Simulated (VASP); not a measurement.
# CrAgSe2: input slips in a band-gap run and what they do, part 2 of 2

Some runs for the gap of CrAgSe2 get a fault in the input on purpose. Which of them show, and how? The starting structure is a measured crystal structure from the Crystallography Open Database. The atoms were first relaxed with LDA+U (Ag d 5 eV, Cr d 3.7 eV) in that cell, in a run that isn't shown, and the relaxed structure is the one below.

VASP 6.6.1.

Results so far: reference 0.238 eV.

**4. Bands with a wide metal-type smearing**

Level of this step: LDA, spin-polarised from an antiferromagnetic start; plane waves and PAW (Ag, Se, Cr_pv) (VASP).

A slip made on purpose: a wide metal-type smearing. Against step 2 the input has ISMEAR = 1 and SIGMA = 1 (also changed: NELM).

The input, INCAR:

```
SYSTEM = CrAgSe2
PREC = Accurate
ENCUT = 350
EDIFF = 1E-06
NELM = 60
ISMEAR = 1
SIGMA = 1
LREAL = .FALSE.
ALGO = Normal
GGA = CA
NBANDS = 59
ISPIN = 2
MAGMOM = 0 0 0 0 0 0 3 -3
LASPH = .TRUE.
LMAXMIX = 4
LORBIT = 11
LWAVE = .FALSE.
LCHARG = .FALSE.
KPAR = 8
```

The input, POSCAR:

```
CrAgSe2
1.0
    1.8404500000      1.0625843029      7.0700000000
   -1.8404500000      1.0625843029      7.0700000000
    0.0000000000     -4.2503372118     14.1400000000
Ag Se Cr
2 4 2
Direct
    0.8497184394      0.8497184394      0.4251139231
    0.8497184394      0.8497184394      0.9251139231
    0.2645485315      0.2645485315      0.1314033836
    0.2645485315      0.2645485315      0.6314033836
    0.7300168071      0.7300168071      0.3660724392
    0.7300168071      0.7300168071      0.8660724392
    0.9999162220      0.9999162220      0.9995102541
    0.9999162220      0.9999162220      0.4995102541
```

The input, KPOINTS:

```
Automatic mesh
0
Gamma
8 8 4
0 0 0
```

The input, KPOINTS_OPT:

```
Line mode
8
Line-mode
Reciprocal
  0.00000000   0.00000000   0.00000000 GAMMA
 -0.50000000  -0.50000000   0.00000000 Y

 -0.50000000  -0.50000000   0.00000000 Y
  0.54155949   0.54155949   2.37880476 F

  0.54155949   0.54155949   2.37880476 F
 -0.50000000  -0.50000000  -0.50000000 L

 -0.50000000  -0.50000000  -0.50000000 L
 -0.26129426  -0.73870574  -0.50000000 I

  0.26129426  -0.26129426  -0.50000000 I1
  0.00000000   0.00000000  -0.50000000 Z

  0.00000000   0.00000000  -0.50000000 Z
 -1.54155949  -1.54155949  -3.37880476 F1

 -0.50000000  -0.50000000   0.00000000 Y
 -0.34086284  -0.65913716   0.00000000 X1

  0.34086284  -0.34086284   0.00000000 X
  0.00000000   0.00000000   0.00000000 GAMMA

  0.00000000   0.00000000   0.00000000 GAMMA
  0.00000000  -0.50000000   0.00000000 N

  0.00000000  -0.50000000  -0.50000000 M
  0.00000000   0.00000000   0.00000000 GAMMA
```

Potentials, in the order of the species: Ag, Se and Cr_pv (LDA family, release 64).

On the command line:

```console
$ mpirun -np 8 vasp_std
```

The program printed:

```text
[banner, memory and clock lines left out]
running    8 mpi-ranks, on    1 nodes
[...]
[... a notice as in an earlier step ...]

 LDA part: xc-table for (Slater(with rela. corr.)+CA(PZ))
 , standard interpolation
 [... a notice as in an earlier step ...]

 POSCAR, INCAR and KPOINTS ok, starting setup
[...]
entering main loop
       N       E                     dE             d eps       ncg     rms          rms(c)
DAV:   1     0.473522210647E+03    0.47352E+03   -0.26999E+04 19872   0.838E+02
DAV:   2    -0.188335413799E+02   -0.49236E+03   -0.46410E+03 20038   0.257E+02
DAV:   3    -0.498081393587E+02   -0.30975E+02   -0.30407E+02 21413   0.707E+01
DAV:   4    -0.503158604194E+02   -0.50772E+00   -0.50396E+00 22568   0.888E+00
[...]
DAV:  14    -0.465074979862E+02   -0.98198E-05   -0.32103E-05 21470   0.280E-02    0.279E-02
DAV:  15    -0.465074993992E+02   -0.14130E-05   -0.30781E-06 17929   0.108E-02    0.945E-03
DAV:  16    -0.465074989489E+02    0.45022E-06   -0.93438E-07 10436   0.613E-03
   1 F= -.46507499E+02 E0= -.46719232E+02  d E =0.635198E+00  mag=    -0.0000
 Start KPOINTS_OPT (optional k-point list driver)
k-point batch [1-78\80]
       N       E                     dE             ncg
DAV:   1     0.779880458018E+04   -0.60040E+05    19992
DAV:   2    -0.302651630237E+05   -0.38064E+05    20014
DAV:   3    -0.325893056192E+05   -0.23241E+04    22177
DAV:   4    -0.326262119821E+05   -0.36906E+02    22543
DAV:   5    -0.326269938787E+05   -0.78190E+00    24230
DAV:   6    -0.326270060249E+05   -0.12146E-01    20490
DAV:   7    -0.326270062092E+05   -0.18434E-03    21459
DAV:   8    -0.326270062148E+05   -0.55603E-05    16521
DAV:   9    -0.326270062152E+05   -0.43263E-06    15859
k-point batch [79-80\80]
       N       E                     dE             ncg
DAV:   1     0.687002870629E+05    0.21833E+02      504
DAV:   2     0.677194104117E+05   -0.98088E+03      513
DAV:   3     0.676575083648E+05   -0.61902E+02      560
DAV:   4     0.676564911445E+05   -0.10172E+01      592
DAV:   5     0.676564682023E+05   -0.22942E-01      616
DAV:   6     0.676564678789E+05   -0.32336E-03      538
DAV:   7     0.676564678729E+05   -0.59984E-05      552
DAV:   8     0.676564678727E+05   -0.21498E-06      439
```

Wall time 5.3 min (8 MPI ranks of Intel Xeon 6975P-C (Granite Rapids), shared host); peak memory 9.5 GiB.

The run was stopped at its time limit.

**5. Bands with one electron missing**

A slip made on purpose: one electron missing. Against step 2 the input has NELECT = 69 (also changed: NELM).

Edit INCAR of step 4 so:

```diff
@@ -5,4 +5,4 @@
 NELM = 60
-ISMEAR = 1
-SIGMA = 1
+ISMEAR = 0
+SIGMA = 0.03
 LREAL = .FALSE.
@@ -19 +19,2 @@
 KPAR = 8
+NELECT = 69
```

POSCAR is that of step 4.

KPOINTS is that of step 4.

KPOINTS_OPT is that of step 4.

On the command line:

```console
$ mpirun -np 8 vasp_std
```

The program printed:

```text
[... set-up lines as in an earlier step ...]
 entering main loop
       N       E                     dE             d eps       ncg     rms          rms(c)
DAV:   1     0.458810136081E+03    0.45881E+03   -0.26285E+04 19872   0.817E+02
DAV:   2    -0.257005694958E+02   -0.48451E+03   -0.45630E+03 20038   0.254E+02
DAV:   3    -0.561795682533E+02   -0.30479E+02   -0.29890E+02 21413   0.696E+01
DAV:   4    -0.566784191986E+02   -0.49885E+00   -0.49519E+00 22568   0.875E+00
DAV:   5    -0.566917772974E+02   -0.13358E-01   -0.13305E-01 24878   0.137E+00BRMIX: very serious problems
 the old and the new charge density differ
 old charge density:    70.00000 new   69.00000
BRMIX: very serious problems
 the old and the new charge density differ
 old charge density:    70.00000 new   69.00000
BRMIX: very serious problems
 the old and the new charge density differ
 old charge density:    70.00000 new   69.00000
BRMIX: very serious problems
 the old and the new charge density differ
 old charge density:    70.00000 new   69.00000
BRMIX: very serious problems
 the old and the new charge density differ
[...]
DAV:  16    -0.516223224950E+02   -0.57237E-07   -0.84594E-07 10689   0.494E-03
   1 F= -.51622322E+02 E0= -.51620993E+02  d E =-.265967E-02  mag=    -0.0000
 Start KPOINTS_OPT (optional k-point list driver)
k-point batch [1-78\80]
       N       E                     dE             ncg
DAV:   1     0.571626456565E+04   -0.60700E+05    20016
DAV:   2    -0.314155502160E+05   -0.37132E+05    20027
DAV:   3    -0.336617931602E+05   -0.22462E+04    22337
DAV:   4    -0.336974271118E+05   -0.35634E+02    22634
DAV:   5    -0.336980927308E+05   -0.66562E+00    22512
DAV:   6    -0.336981016487E+05   -0.89178E-02    20556
DAV:   7    -0.336981018302E+05   -0.18148E-03    21541
DAV:   8    -0.336981018365E+05   -0.62927E-05    16941
DAV:   9    -0.336981018369E+05   -0.48014E-06    15670
k-point batch [79-80\80]
       N       E                     dE             ncg
DAV:   1     0.672114282838E+05   -0.32286E+02      504
DAV:   2     0.662537343656E+05   -0.95769E+03      510
DAV:   3     0.661944962161E+05   -0.59238E+02      568
DAV:   4     0.661935180118E+05   -0.97820E+00      581
DAV:   5     0.661934987944E+05   -0.19217E-01      568
DAV:   6     0.661934985594E+05   -0.23503E-03      538
DAV:   7     0.661934985537E+05   -0.57187E-05      549
DAV:   8     0.661934985535E+05   -0.22445E-06      437
```

Run time: 5.3 min. Hardware: 8 MPI ranks; peak memory 9.6 GiB.

The run was stopped at its time limit.

**6. Bands with no empty bands**

A slip made on purpose: no empty bands. Against step 2 the input has NBANDS = 35 and no band path (also changed: NELM).

Edit INCAR of step 5 so:

```diff
@@ -10,3 +10,3 @@
 GGA = CA
-NBANDS = 59
+NBANDS = 35
 ISPIN = 2
@@ -19,2 +19 @@
 KPAR = 8
-NELECT = 69
```

POSCAR is that of step 5.

KPOINTS is that of step 5.

On the command line:

```console
$ mpirun -np 8 vasp_std
```

The program printed:

```text
[... set-up lines as in an earlier step ...]
 entering main loop
       N       E                     dE             d eps       ncg     rms          rms(c)
DAV:   1     0.509048164280E+03    0.50905E+03   -0.28946E+04 12912   0.141E+03
DAV:   2     0.204223847778E+02   -0.48863E+03   -0.48863E+03 11681   0.393E+02
DAV:   3    -0.432767265821E+02   -0.63699E+02   -0.63699E+02 15768   0.114E+02
DAV:   4    -0.494830737480E+02   -0.62063E+01   -0.62063E+01 12944   0.290E+01
[...]
DAV:  15    -0.468324211313E+02   -0.38356E-05   -0.95112E-05 14644   0.462E-02    0.984E-03
DAV:  16    -0.468324222381E+02   -0.11068E-05   -0.12654E-05  8322   0.116E-02    0.431E-03
DAV:  17    -0.468324224069E+02   -0.16886E-06   -0.26459E-06  5529   0.593E-03
 -----------------------------------------------------------------------------
|                                                                             |
|           W    W    AA    RRRRR   N    N  II  N    N   GGGG   !!!           |
|           W    W   A  A   R    R  NN   N  II  NN   N  G    G  !!!           |
|           W    W  A    A  R    R  N N  N  II  N N  N  G       !!!           |
|           W WW W  AAAAAA  RRRRR   N  N N  II  N  N N  G  GGG   !            |
|           WW  WW  A    A  R   R   N   NN  II  N   NN  G    G                |
|           W    W  A    A  R    R  N    N  II  N    N   GGGG   !!!           |
|                                                                             |
|     Your highest band is occupied at some k-points! Unless you are          |
|     performing a calculation for an insulator or semiconductor, without     |
|     unoccupied bands, you have included TOO FEW BANDS!! Please increase     |
|     the parameter NBANDS in file INCAR to ensure that the highest band      |
|     is unoccupied at all k-points. It is always recommended to include      |
|     a few unoccupied bands to accelerate the convergence of                 |
|     molecular-dynamics runs (even for insulators or semiconductors),        |
|     since the presence of unoccupied bands improves wavefunction            |
|     prediction and helps to suppress 'band-crossings'.                      |
|                                                                             |
 -----------------------------------------------------------------------------

   1 F= -.46832422E+02 E0= -.46832422E+02  d E =-.119946E-13  mag=    -0.0000
```

Wall time 2.4 min (8 MPI ranks); peak memory 5.6 GiB.

Parts of OUTCAR (step 6):

```text
  Total       -5.3116254     -6.4354226     -7.7689852      0.0000000     -0.1747758      0.0000000
  in kB      -51.2920364    -62.1440535    -75.0216826      0.0000000     -1.6877328      0.0000000
  external PRESSURE =     -62.8192575 kB  Pullay stress =       0.0000000 kB

 POSITION                                       TOTAL-FORCE (eV/Angst)
 -----------------------------------------------------------------------------------
      0.00000     -0.00108     18.02613         0.000000     -0.004715     -0.002295
      0.00000     -2.12625     25.09613         0.000000     -0.004715     -0.002295
      0.00000      0.00370      5.59876         0.000000      0.011411      0.393154
      0.00000     -2.12147     12.66876         0.000000      0.011411      0.393154
      0.00000     -0.00452     15.49870         0.000000     -0.016528     -0.374584
      0.00000     -2.12969     22.56870         0.000000     -0.016528     -0.374584
      0.00000     -2.12327     28.27189         0.000000      0.009832     -0.016275
      0.00000      0.00190     21.20189         0.000000      0.009832     -0.016275
 -----------------------------------------------------------------------------------
    total drift:                               -0.000000      0.000174      0.002028

  FREE ENERGIE OF THE ION-ELECTRON SYSTEM (eV)
  ---------------------------------------------------
  free  energy   TOTEN  =       -46.8324224069 eV

  energy  without entropy=      -46.8324224069  energy(sigma->0) =      -46.83242241

[... 2 parts as in an earlier step ...]

[... 2 further parts left out ...]
[key lines of the parts left out:]
E-fermi :   5.2843
```

The run converges, yet it holds no empty band, so no gap can be read from it.

**7. Bands with spin polarisation switched off**

A slip made on purpose: spin polarisation switched off. Against step 2 the input has no ISPIN and no MAGMOM (also changed: NBANDS and LMAXMIX).

The input, INCAR:

```
SYSTEM = CrAgSe2
PREC = Accurate
ENCUT = 350
EDIFF = 1E-06
NELM = 100
ISMEAR = 0
SIGMA = 0.03
LREAL = .FALSE.
ALGO = Normal
GGA = CA
NBANDS = 55
LASPH = .TRUE.
LORBIT = 11
LWAVE = .FALSE.
LCHARG = .FALSE.
KPAR = 8
```

POSCAR is that of step 6.

KPOINTS is that of step 6.

KPOINTS_OPT is that of step 5.

On the command line:

```console
$ mpirun -np 8 vasp_std
```

The program printed:

```text
[... set-up lines as in an earlier step ...]
 entering main loop
       N       E                     dE             d eps       ncg     rms          rms(c)
DAV:   1     0.469444201371E+03    0.46944E+03   -0.27397E+04  9340   0.898E+02
DAV:   2    -0.181783463455E+02   -0.48762E+03   -0.46178E+03  9120   0.270E+02
DAV:   3    -0.496660535603E+02   -0.31488E+02   -0.30782E+02 10150   0.733E+01
DAV:   4    -0.502499614555E+02   -0.58391E+00   -0.58255E+00 10131   0.993E+00
[...]
DAV:  14    -0.450404586270E+02    0.14518E-05   -0.31260E-05 10648   0.221E-02    0.150E-02
DAV:  15    -0.450404572925E+02    0.13345E-05   -0.38593E-06  7738   0.892E-03    0.703E-03
DAV:  16    -0.450404572363E+02    0.56180E-07   -0.18327E-06  5305   0.436E-03
   1 F= -.45040457E+02 E0= -.45035258E+02  d E =-.103976E-01
 Start KPOINTS_OPT (optional k-point list driver)
k-point batch [1-78\80]
       N       E                     dE             ncg
DAV:   1     0.705983534735E+04   -0.61402E+05     9476
DAV:   2    -0.304793996147E+05   -0.37539E+05     9233
DAV:   3    -0.327495335541E+05   -0.22701E+04    10103
DAV:   4    -0.327926366638E+05   -0.43103E+02    10688
DAV:   5    -0.327935974476E+05   -0.96078E+00     9972
DAV:   6    -0.327936093948E+05   -0.11947E-01     9948
DAV:   7    -0.327936096230E+05   -0.22827E-03    10229
DAV:   8    -0.327936096301E+05   -0.70844E-05     8233
DAV:   9    -0.327936096307E+05   -0.57767E-06     7225
k-point batch [79-80\80]
       N       E                     dE             ncg
DAV:   1     0.681602640439E+05    0.33348E+02      252
DAV:   2     0.671968804949E+05   -0.96338E+03      242
DAV:   3     0.671432288522E+05   -0.53652E+02      256
DAV:   4     0.671422473436E+05   -0.98151E+00      272
DAV:   5     0.671422238419E+05   -0.23502E-01      236
DAV:   6     0.671422235293E+05   -0.31264E-03      258
DAV:   7     0.671422235236E+05   -0.56529E-05      257
DAV:   8     0.671422235234E+05   -0.17372E-06      202
```

The job ended after 2.5 min (8 MPI ranks; peak memory 5.8 GiB; 20 min of CPU time).

Parts of OUTCAR (step 7):

```text
  Total      -11.2853637    -11.4032210    -10.2995356      0.0000000      0.0463396      0.0000000
  in kB     -108.9778069   -110.1159027    -99.4580976      0.0000000      0.4474816      0.0000000
  external PRESSURE =    -106.1839357 kB  Pullay stress =       0.0000000 kB

 POSITION                                       TOTAL-FORCE (eV/Angst)
 -----------------------------------------------------------------------------------
      0.00000     -0.00108     18.02613         0.000000      0.004325      0.082374
      0.00000     -2.12625     25.09613         0.000000      0.004325      0.082374
      0.00000      0.00370      5.59876         0.000000     -0.015644      0.730144
      0.00000     -2.12147     12.66876         0.000000     -0.015644      0.730144
      0.00000     -0.00452     15.49870         0.000000      0.017279     -0.630908
      0.00000     -2.12969     22.56870         0.000000      0.017279     -0.630908
      0.00000     -2.12327     28.27189         0.000000     -0.005959     -0.181610
      0.00000      0.00190     21.20189         0.000000     -0.005959     -0.181610
 -----------------------------------------------------------------------------------
    total drift:                               -0.000000      0.000204      0.001435

  FREE ENERGIE OF THE ION-ELECTRON SYSTEM (eV)
  ---------------------------------------------------
  free  energy   TOTEN  =       -45.0404572363 eV

  energy  without entropy=      -45.0300596171  energy(sigma->0) =      -45.03525843

[... 1 part as in an earlier step ...]

[... 2 further parts left out ...]
[key lines of the parts left out:]
E-fermi :   5.3086
```

With spin polarisation switched off there is no gap to read, since by its occupations the run counts as a metal (its levels may still leave one).

**8. Comparison**

```tsv
run	ended	gap (eV)	core minutes
reference	converged	0.238	41.7
a fixed density without a density file	stopped by VASP	-	1.01
a wide metal-type smearing	cut off by time	-	42.8
one electron missing	cut off by time	-	42.1
no empty bands	converged	-	18.9
spin polarisation switched off	converged	none	20.4
```

Core minutes are wall time times ranks of the run shown, on a shared host.

**9. Summary of results**

```json
{"reference gap": "0.238 eV", "gap with spin polarisation switched off": "none to read from the occupations", "run with a fixed density without a density file": "stopped by VASP", "run with a wide metal-type smearing": "cut off by time", "run with one electron missing": "cut off by time", "run with no empty bands": "converged"}
```

VASP stopped by itself in the run with a fixed density without a density file. The runs with a wide metal-type smearing and one electron missing were cut off by time, so they give no result to compare. The log of the run with one electron missing holds a warning on the charge density. The run without empty bands converged, and still can't show a gap. Finished, but with signs in the output that stand out against the reference: spin polarisation switched off, with no gap to read, since by its occupations the run counts as a metal (its levels may still leave one) (signs: no moments, where the reference has up to 2.78 μB, a stress of up to 11.0 GPa and forces of up to 0.73 eV/Å). Further runs on this material are not shown.

[Lines on the potential files, build, host, timing and source positions are cut from VASP's logs without a mark.]

[Logs are printed without paths, hosts, clocks, repeated set-up lines and the standing remarks that a program may print on its own settings, such as how far it seeks lower states.]

[Hosts, paths, dates, database ids (printed as entryN), source tags and the programs' standing remarks are cut or masked in the printed files.]
